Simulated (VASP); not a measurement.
# SrC2 (R-3m) in VASP: further runs

Runs on SrC2. Level: r2SCAN. Tasks: single point.

Program: VASP 6.6.1. These are calculated values, not measurements. Logs are shortened: lines on timing, memory, paths and dates and some standing lists are left out, and cuts for length are marked.

**1. The cell of the first run**

The structure is trigonal, space group R-3m (No. 166). The conventional cell has a = 5.035 Å, b = 5.035 Å, c = 6.920 Å, α = 90.00°, β = 90.00°, γ = 120.00°. Within 3.7 Å of Sr (site symmetry -3m) lie 14 C at 2.83 to 3.41 Å. C (site symmetry 3m) has 1 C at 1.27 Å within 1.7 Å.

**2. Single point, r2SCAN**

The input, POSCAR:

```
SrC2
1.0
    2.5173256000      1.4533786100      2.3066623900
   -2.5173256000      1.4533786100      2.3066623900
    0.0000000000     -2.9067572300      2.3066623900
Sr C
1 2
Direct
    0.0000000000      0.0000000000      0.0000000000
    0.5915580000      0.5915580000      0.5915580000
    0.4084420000      0.4084420000      0.4084420000
```

The input, INCAR.step1:

```
SYSTEM = SrC2
PREC     = Accurate       ! precision mode
ENCUT    = 520            ! plane-wave cutoff, eV
ISMEAR   = 0              ! smearing method
SIGMA    = 0.01           ! smearing width, eV
LREAL    = .FALSE.        ! projectors in reciprocal space
LASPH    = .TRUE.         ! aspherical terms in the spheres
NELM     = 80             ! most SCF steps
NBANDS   = 16             ! bands
GGA      = PE             ! functional
ALGO     = Normal         ! electronic algorithm
EDIFF    = 1E-4           ! SCF threshold, eV
LWAVE    = .TRUE.         ! write WAVECAR
LCHARG   = .FALSE.        ! write CHGCAR
```

The input, INCAR.step2:

```
SYSTEM = SrC2
PREC     = Accurate       ! precision mode
ENCUT    = 520            ! plane-wave cutoff, eV
EDIFF    = 1E-7           ! SCF threshold, eV
ISMEAR   = 0              ! smearing method
SIGMA    = 0.01           ! smearing width, eV
LREAL    = .FALSE.        ! projectors in reciprocal space
LASPH    = .TRUE.         ! aspherical terms in the spheres
NELM     = 80             ! most SCF steps
ALGO     = Normal         ! electronic algorithm
ISIF     = 2              ! what is computed and relaxed
LWAVE    = .FALSE.        ! write WAVECAR
LCHARG   = .FALSE.        ! write CHGCAR
METAGGA  = R2SCAN         ! meta-GGA
LMIXTAU  = .TRUE.       
NBANDS   = 16             ! bands
ISTART   = 1
```

The input, KPOINTS:

```
regular mesh
0
G
  6 6 6
  0 0 0
```

Potentials or basis: VASP PAW PBE potentials, release 64 (Sr_sv, C).

The run is started by

```console
$ cat potpaw_PBE.64/Sr_sv/POTCAR potpaw_PBE.64/C/POTCAR > POTCAR
$ cp INCAR.step1 INCAR
$ mpirun -np 1 vasp_std > vasp.out
$ cp INCAR.step2 INCAR
$ mpirun -np 1 vasp_std > vasp.out
```

OUTCAR:

```text
SYSTEM = SrC2
   PREC = Accurate
   ENCUT = 520
   EDIFF = 1E-7
   ISMEAR = 0
   LREAL = .FALSE.
   LASPH = .TRUE.
   NELM = 80
   ISIF = 2
   METAGGA = R2SCAN
   ISTART = 1

 ion  position               nearest neighbor table
   1  0.000  0.000  0.000-   2 2.83   3 2.83   2 2.95   3 2.95   2 2.95   2 2.95   3 2.95   3 2.95
                             2 3.41   3 3.41   3 3.41   2 3.41   3 3.41   2 3.41
   2  0.592  0.592  0.592-   3 1.27   1 2.83   1 2.95   1 2.95   1 2.95   1 3.41   1 3.41   1 3.41

   3  0.408  0.408  0.408-   2 1.27   1 2.83   1 2.95   1 2.95   1 2.95   1 3.41   1 3.41   1 3.41

  LATTYP: Found a trigonal (rhomboedric) cell.
 ALAT       =     3.7107854885
 COS(alpha) =     0.0795990011

  Lattice vectors:

 A1 = (   2.5173256000,   1.4533786100,   2.3066623900)
 A2 = (  -2.5173256000,   1.4533786100,   2.3066623900)
 A3 = (   0.0000000000,  -2.9067572300,   2.3066623900)

Analysis of symmetry for initial positions (statically):
=====================================================================
 Subroutine PRICEL returns:
 Original cell was already a primitive cell.

 Routine SETGRP: Setting up the symmetry group for a
 trigonal (rhombohedral) supercell.

 Subroutine GETGRP returns: Found 12 space group operations
 (whereof 12 operations were pure point group operations)
 out of a pool of 12 trial point group operations.

The static configuration has the point symmetry D_3d.

Analysis of symmetry for dynamics (positions and initial velocities):
=====================================================================
 Subroutine PRICEL returns:
 Original cell was already a primitive cell.

 Routine SETGRP: Setting up the symmetry group for a
 trigonal (rhombohedral) supercell.

 Subroutine GETGRP returns: Found 12 space group operations
 (whereof 12 operations were pure point group operations)
 out of a pool of 12 trial point group operations.

The dynamic configuration has the point symmetry D_3d.

 Subroutine INISYM returns: Found 12 space group operations
 (whereof 12 operations are pure point group operations),
 and found     1 'primitive' translations

----------------------------------------------------------------------------------------

                                     Primitive cell

  volume of cell :      50.6353

  direct lattice vectors                    reciprocal lattice vectors
     2.517325600  1.453378610  2.306662390     0.198623492  0.114675326  0.144508939
    -2.517325600  1.453378610  2.306662390    -0.198623492  0.114675326  0.144508939
     0.000000000 -2.906757230  2.306662390     0.000000000 -0.229350653  0.144508938

  length of vectors
     3.710785489  3.710785489  3.710785493     0.271080348  0.271080348  0.271080348

  position of ions in fractional coordinates (direct lattice)
     0.000000000  0.000000000  0.000000000
     0.591558000  0.591558000  0.591558000
     0.408442000  0.408442000  0.408442000

  ion indices of the primitive-cell ions
   primitive index   ion index
                 1           1
                 2           2
                 3           3

----------------------------------------------------------------------------------------

 KPOINTS: regular mesh

Automatic generation of k-mesh.
 Grid dimensions read from file:
 generate k-points for:    6    6    6

 Generating k-lattice:

  Cartesian coordinates                     Fractional coordinates (reciprocal lattice)
     0.033103915  0.019112554  0.024084823     0.166666667 -0.000000000  0.000000000
    -0.033103915  0.019112554  0.024084823    -0.000000000  0.166666667  0.000000000
     0.000000000 -0.038225109  0.024084823     0.000000000  0.000000000  0.166666667

  Length of vectors
     0.045180058  0.045180058  0.045180058

  Shift w.r.t. Gamma in fractional coordinates (k-lattice)
     0.000000000  0.000000000  0.000000000

 Subroutine IBZKPT returns following result:
 ===========================================

 Found     32 irreducible k-points:

 Following reciprocal coordinates:
            Coordinates               Weight
  0.000000  0.000000  0.000000      1.000000
  0.166667 -0.000000  0.000000      6.000000
  0.333333  0.000000  0.000000      6.000000
  0.500000  0.000000  0.000000      3.000000
  0.166667  0.166667  0.000000      6.000000
  0.333333  0.166667  0.000000     12.000000
[... 16 lines left out ...]
  0.500000  0.500000  0.166667      6.000000
 -0.333333  0.500000  0.166667     12.000000
 [... further k-points ...]
   k-points           NKPTS =     32   k-points in BZ     NKDIM =     32   number of bands    NBANDS=     16
   number of dos      NEDOS =    301   number of ions     NIONS =      3
   total plane-waves  NPLWV =  21952
   dimension x,y,z NGX =    28 NGY =   28 NGZ =   28
   dimension x,y,z NGXF=    56 NGYF=   56 NGZF=   56
   ions per type =               1   2
   NGX,Y,Z   is equivalent  to a cutoff of  12.54, 12.54, 12.54 a.u.
   NGXF,Y,Z  is equivalent  to a cutoff of  25.09, 25.09, 25.09 a.u.
 SYSTEM =  SrC2
   PREC   = accura    normal or accurate (medium, high low for compatibility)
   ISTART =      1    job   : 0-new  1-cont  2-samecut
   ICHARG =      0    charge: 1-file 2-atom 10-const
   ISPIN  =      1    spin polarized calculation?
   LNONCOLLINEAR =      F non collinear calculations
   LSORBIT =      F    spin-orbit coupling
   LASPH  =      T    aspherical Exc in radial PAW
   ENCUT  =  520.0 eV  38.22 Ry    6.18 a.u.   6.90  6.90  6.90*2*pi/ulx,y,z
   NELM   =     80;   NELMIN=  2; NELMDL=  0     # of ELM steps
   EDIFF  = 0.1E-06   stopping-criterion for ELM
   LREAL  =      F    real-space projection
   EDIFFG = 0.1E-05   stopping-criterion for IOM
   NSW    =      0    number of steps for IOM
   IBRION =     -1    ionic relax: 0-MD 1-quasi-New 2-CG
   NFREE  =      0    steps in history (QN), initial steepest desc. (CG)
   ISIF   =      2    stress and relaxation
   ISYM   =      2    0-nonsym 1-usesym 2-fastsym
   POTIM  = 0.5000    time-step for ionic-motion
   TEBEG  =    0.0;   TEEND  =   0.0 temperature during run
   PSTRESS=    0.0 pullay stress
   NELECT =      18.0000    total number of electrons
   NUPDOWN=      -1.0000    fix difference up-down
   EMIN   =  10.00;   EMAX   =-10.00  energy-range for DOS
   EFERMI =   0.00;   METHOD = LEGACY
   ISMEAR =     0;   SIGMA  =   0.01  broadening in eV -4-tet -1-fermi 0-gaus
   EFERMI_NEDOS =   21; number of points for ismear=-14 and -15
   IALGO  =     38    algorithm
   IMIX   =      4    mixing-type and parameters
     AMIX     =   0.40;   BMIX     =  1.00
     AMIX_MAG =   1.60;   BMIX_MAG =  1.00
  volume/ion in A,a.u.               =      16.88       113.90
  Fermi-wavevector in a.u.,A,eV,Ry     =   1.159706  2.191526 18.298716  1.344918
  Thomas-Fermi vector in A             =   2.296296
   LORBIT       =      0    0 simple, 1 ext, 2 COOP (PROOUT), +10 PAW based schemes
   METAGGA = R2SCAN    functional components
   LHFCALC =     F    Hartree Fock is set to
   AEXX    =    0.0000 exact exchange contribution
   IVDW    =     0    specifies the selected vdW correction
   LEPSILON=     F    determine dielectric tensor
   LRPA    =     F    only Hartree local field effects (RPA)
 non-spin polarized calculation
 Gauss-broadening in eV      SIGMA  =   0.01
  energy-cutoff  :      520.00
  volume of cell :       50.64
 maximum number of plane-waves:      1388
   NGX = 13   NGY = 13   NGZ = 13

 number of electron      18.0000000 magnetization

 Free energy of the ion-electron system (eV)
  ---------------------------------------------------
  ext. energy  EPLUGINS =         0.00000000
  ---------------------------------------------------
  free energy    TOTEN  =       -34.97728822 eV

  energy without entropy =      -34.97728822  energy(sigma->0) =      -34.97728822

 E-fermi :   1.7466     XC(G=0): -10.1297

 val. band max:        1.6925583007   @ k =  -0.3333   0.5000   0.3333
 cond. band min:       3.8445473805   @ k =   0.0000   0.0000   0.0000
 fundamental gap:      2.1519890798
 Fermi energy:         1.7465757626

 k-point     1 :       0.0000    0.0000    0.0000
  band No.  band energies     occupation
      1     -33.5021      2.00000
      2     -14.7664      2.00000
      3     -14.7664      2.00000
      4     -14.6635      2.00000
      5     -11.8080      2.00000
      6      -1.0063      2.00000
[... 8 lines left out ...]
     15      11.0034      0.00000
     16      11.8238      0.00000

 k-point     2 :       0.1667   -0.0000    0.0000
  band No.  band energies     occupation
      1     -33.4945      2.00000
      2     -14.8995      2.00000
      3     -14.7557      2.00000
      4     -14.6738      2.00000
      5     -11.6602      2.00000
      6      -1.7244      2.00000
[... 8 lines left out ...]
     15      10.7065      0.00000
     16      11.1413      0.00000

 k-point     3 :       0.3333    0.0000    0.0000
  band No.  band energies     occupation
      1     -33.4790      2.00000
      2     -15.1727      2.00000
      3     -14.7341      2.00000
      4     -14.6562      2.00000
      5     -11.3823      2.00000
      6      -2.6209      2.00000
[... 8 lines left out ...]
     15      10.2090      0.00000
     16      10.6986      0.00000

 k-point     4 :       0.5000    0.0000    0.0000
  band No.  band energies     occupation
      1     -33.4713      2.00000
      2     -15.2997      2.00000
      3     -14.7232      2.00000
      4     -14.6451      2.00000
      5     -11.2476      2.00000
      6      -2.9978      2.00000
[... 8 lines left out ...]
     15       9.9602      0.00000
     16      10.4008      0.00000
[... 324 lines left out ...]
 k-point    22 :      -0.1667    0.3333    0.1667
  band No.  band energies     occupation
      1     -33.4643      2.00000
      2     -15.0975      2.00000
      3     -14.8491      2.00000
      4     -14.7516      2.00000
      5     -11.3511      2.00000
      6      -2.4764      2.00000
[... 8 lines left out ...]
     15      10.1076      0.00000
     16      10.6036      0.00000

 k-point    23 :       0.5000    0.5000    0.1667
  band No.  band energies     occupation
      1     -33.4355      2.00000
      2     -15.0854      2.00000
      3     -15.0695      2.00000
      4     -14.7385      2.00000
      5     -11.3151      2.00000
      6      -2.7538      2.00000
[... 8 lines left out ...]
     15      11.7021      0.00000
     16      11.7121      0.00000

 k-point    24 :      -0.3333    0.5000    0.1667
  band No.  band energies     occupation
      1     -33.4425      2.00000
      2     -15.1157      2.00000
      3     -14.9899      2.00000
      4     -14.7518      2.00000
      5     -11.3143      2.00000
      6      -2.7359      2.00000
[... 8 lines left out ...]
     15      10.6959      0.00000
     16      11.3774      0.00000

 [... further k-points ...]
[... 5 lines left out ...]
  --------------------------------------------------------------------------------------
  -------------------------------------------------------------------------------------
  Total       -0.2049396     -0.2049396     -0.8240162     -0.0000000      0.0000000      0.0000000
  in kB       -6.4845987     -6.4845987    -26.0731132     -0.0000000      0.0000000      0.0000000
  external PRESSURE =     -13.0141035 kB  Pullay stress =       0.0000000 kB

 VOLUME and BASIS-vectors are now :
 -----------------------------------------------------------------------------
  energy-cutoff  :      520.00
  volume of cell :       50.64
      direct lattice vectors                 reciprocal lattice vectors
     2.517325600  1.453378610  2.306662390     0.198623492  0.114675326  0.144508939
    -2.517325600  1.453378610  2.306662390    -0.198623492  0.114675326  0.144508939
     0.000000000 -2.906757230  2.306662390     0.000000000 -0.229350653  0.144508938

 POSITION                                       TOTAL-FORCE (eV/Angst)
 -----------------------------------------------------------------------------------
      0.00000      0.00000      0.00000         0.000000      0.000000      0.000000
      0.00000     -0.00000      4.09357         0.000000      0.000000     -0.647622
      0.00000     -0.00000      2.82641         0.000000     -0.000000      0.647622
 -----------------------------------------------------------------------------------
    total drift:                               -0.000000      0.000000      0.000000

  FREE ENERGIE OF THE ION-ELECTRON SYSTEM (eV)
  ---------------------------------------------------
  free  energy   TOTEN  =       -34.9772882215 eV

  energy  without entropy=      -34.9772882215  energy(sigma->0) =      -34.97728822
```

Run time: 49 s. Hardware: 1 thread of AMD EPYC 9R45 (Zen 5), shared host; peak memory 0.15 GiB.

Results:

* Free energy: -34.9773 eV
* Pressure: -1.3 GPa
* Largest force: 0.648 eV/Å
* Band gap on the k mesh: 2.15 eV, indirect (least direct gap 2.84 eV)

Forces on the atoms (eV/Å):
```
Sr   0.000  0.000  0.000
C    0.000  0.000 -0.648
C    0.000  0.000  0.648
```

Stress tensor (GPa, compression positive):
```
-0.65  0.00  0.00
 0.00 -0.65  0.00
 0.00  0.00 -2.61
```

Caveat: the PAW data sets were made with another functional, which shifts forces and pressure a little. A k mesh can miss the band edges.

**3. Single point, r2SCAN**

POSCAR is that of step 2.

The input, INCAR.step1:

```
SYSTEM = SrC2
PREC = Accurate
ENCUT = 520
ISMEAR = 0
SIGMA = 0.01
LREAL = .False.
LASPH = .True.
NELM = 80
NBANDS = 16
GGA = PE
ALGO = Normal
EDIFF = 1E-4
LWAVE = .True.
LCHARG = .False.
```

The input, INCAR.step2:

```
SYSTEM = SrC2
PREC = Accurate
ENCUT = 520
EDIFF = 1E-6
ISMEAR = 0
SIGMA = 0.01
LREAL = .False.
LASPH = .True.
NELM = 80
ALGO = Normal
ISIF = 2
LWAVE = .False.
LCHARG = .False.
METAGGA = R2SCAN
LMIXTAU = .True.
NBANDS = 16
ISTART = 1
```

The input, KPOINTS:

```
Automatic mesh
0
Gamma
  8 8 8
  0 0 0
```

Potentials or basis: VASP PAW PBE potentials, release 64 (Sr_sv, C).

The run is started by

```console
$ cat potpaw_PBE.64/Sr_sv/POTCAR potpaw_PBE.64/C/POTCAR > POTCAR
$ cp INCAR.step1 INCAR
$ mpirun -np 1 vasp_std > vasp.out
$ cp INCAR.step2 INCAR
$ mpirun -np 1 vasp_std > vasp.out
```

OUTCAR:

```text
SYSTEM = SrC2
   PREC = Accurate
   ENCUT = 520
   EDIFF = 1E-6
   ISMEAR = 0
   LREAL = .False.
   LASPH = .True.
   NELM = 80
   ISIF = 2
   METAGGA = R2SCAN
   ISTART = 1

 ion  position               nearest neighbor table
   1  0.000  0.000  0.000-   2 2.83   3 2.83   2 2.95   3 2.95   2 2.95   2 2.95   3 2.95   3 2.95
                             2 3.41   3 3.41   3 3.41   2 3.41   3 3.41   2 3.41
   2  0.592  0.592  0.592-   3 1.27   1 2.83   1 2.95   1 2.95   1 2.95   1 3.41   1 3.41   1 3.41

   3  0.408  0.408  0.408-   2 1.27   1 2.83   1 2.95   1 2.95   1 2.95   1 3.41   1 3.41   1 3.41
[... 647 lines left out ...]
     15      10.5395      0.00000
     16      10.8556      0.00000

 [... further k-points ...]
[... 5 lines left out ...]
  --------------------------------------------------------------------------------------
  -------------------------------------------------------------------------------------
  Total       -0.2063168     -0.2063168     -0.8242408      0.0000000      0.0000000      0.0000000
  in kB       -6.5281751     -6.5281751    -26.0802187      0.0000000      0.0000000      0.0000000
  external PRESSURE =     -13.0455230 kB  Pullay stress =       0.0000000 kB

 VOLUME and BASIS-vectors are now :
 -----------------------------------------------------------------------------
  energy-cutoff  :      520.00
  volume of cell :       50.64
      direct lattice vectors                 reciprocal lattice vectors
     2.517325600  1.453378610  2.306662390     0.198623492  0.114675326  0.144508939
    -2.517325600  1.453378610  2.306662390    -0.198623492  0.114675326  0.144508939
     0.000000000 -2.906757230  2.306662390     0.000000000 -0.229350653  0.144508938

 POSITION                                       TOTAL-FORCE (eV/Angst)
 -----------------------------------------------------------------------------------
      0.00000      0.00000      0.00000         0.000000     -0.000000      0.000000
      0.00000     -0.00000      4.09357         0.000000      0.000000     -0.645855
      0.00000     -0.00000      2.82641         0.000000     -0.000000      0.645855
 -----------------------------------------------------------------------------------
    total drift:                               -0.000000      0.000000      0.000000

  FREE ENERGIE OF THE ION-ELECTRON SYSTEM (eV)
  ---------------------------------------------------
  free  energy   TOTEN  =       -34.9774223019 eV

  energy  without entropy=      -34.9774223019  energy(sigma->0) =      -34.97742230
```

OUTCAR.step1:

```text
SYSTEM = SrC2
   PREC = Accurate
   ENCUT = 520
   ISMEAR = 0
   LREAL = .False.
   LASPH = .True.
   NELM = 80
[... 682 lines left out ...]
      0.00000      0.00000      0.00000         0.000000     -0.000000     -0.000000
      0.00000     -0.00000      4.09357         0.000000      0.000000     -0.081549
      0.00000     -0.00000      2.82641         0.000000     -0.000000      0.081549
 -----------------------------------------------------------------------------------
    total drift:                               -0.000000      0.000000      0.000000

  FREE ENERGIE OF THE ION-ELECTRON SYSTEM (eV)
  ---------------------------------------------------
  free  energy   TOTEN  =       -19.5935415001 eV

  energy  without entropy=      -19.5935415001  energy(sigma->0) =      -19.59354150
```

OSZICAR.step1:

```text
N       E                     dE             d eps       ncg     rms          rms(c)
DAV:   1     0.620761900654E+02    0.62076E+02   -0.88869E+03  2080   0.104E+03
DAV:   2    -0.186824229574E+02   -0.80759E+02   -0.77187E+02  2824   0.205E+02
DAV:   3    -0.222425309945E+02   -0.35601E+01   -0.35501E+01  3104   0.384E+01
DAV:   4    -0.223026148740E+02   -0.60084E-01   -0.60074E-01  2872   0.462E+00
DAV:   5    -0.223033298640E+02   -0.71499E-03   -0.71498E-03  2840   0.428E-01    0.129E+01
DAV:   6    -0.197623859196E+02    0.25409E+01   -0.42525E+00  2600   0.124E+01    0.102E+01
DAV:   7    -0.195860064987E+02    0.17638E+00   -0.15199E+00  2848   0.685E+00    0.713E+00
DAV:   8    -0.196161931285E+02   -0.30187E-01   -0.31986E-01  2616   0.304E+00    0.207E+00
DAV:   9    -0.195925298281E+02    0.23663E-01   -0.88615E-02  2672   0.147E+00    0.408E-01
DAV:  10    -0.195935026103E+02   -0.97278E-03   -0.57538E-03  2632   0.386E-01    0.212E-01
DAV:  11    -0.195935415001E+02   -0.38890E-04   -0.73782E-04  2824   0.165E-01
   1 F= -.19593542E+02 E0= -.19593542E+02  d E =-.261025E-30
```

Run time: 76 s. Hardware: 1 thread of AMD EPYC 9R45 (Zen 5), shared host; peak memory 0.17 GiB.

What came out:

* Free energy: -34.9774 eV
* Pressure: -1.3 GPa
* Largest force: 0.646 eV/Å
* Band gap on the k mesh: 2.16 eV, indirect (least direct gap 2.84 eV)

Forces in eV/Å, atoms in the order of the input:
```
Sr   0.000  0.000  0.000
C    0.000  0.000 -0.646
C    0.000  0.000  0.646
```

Caveat: the PAW data sets were made with another functional, which shifts forces and pressure a little. r2SCAN opens gaps a little over a GGA but as a rule still falls short of measured ones.
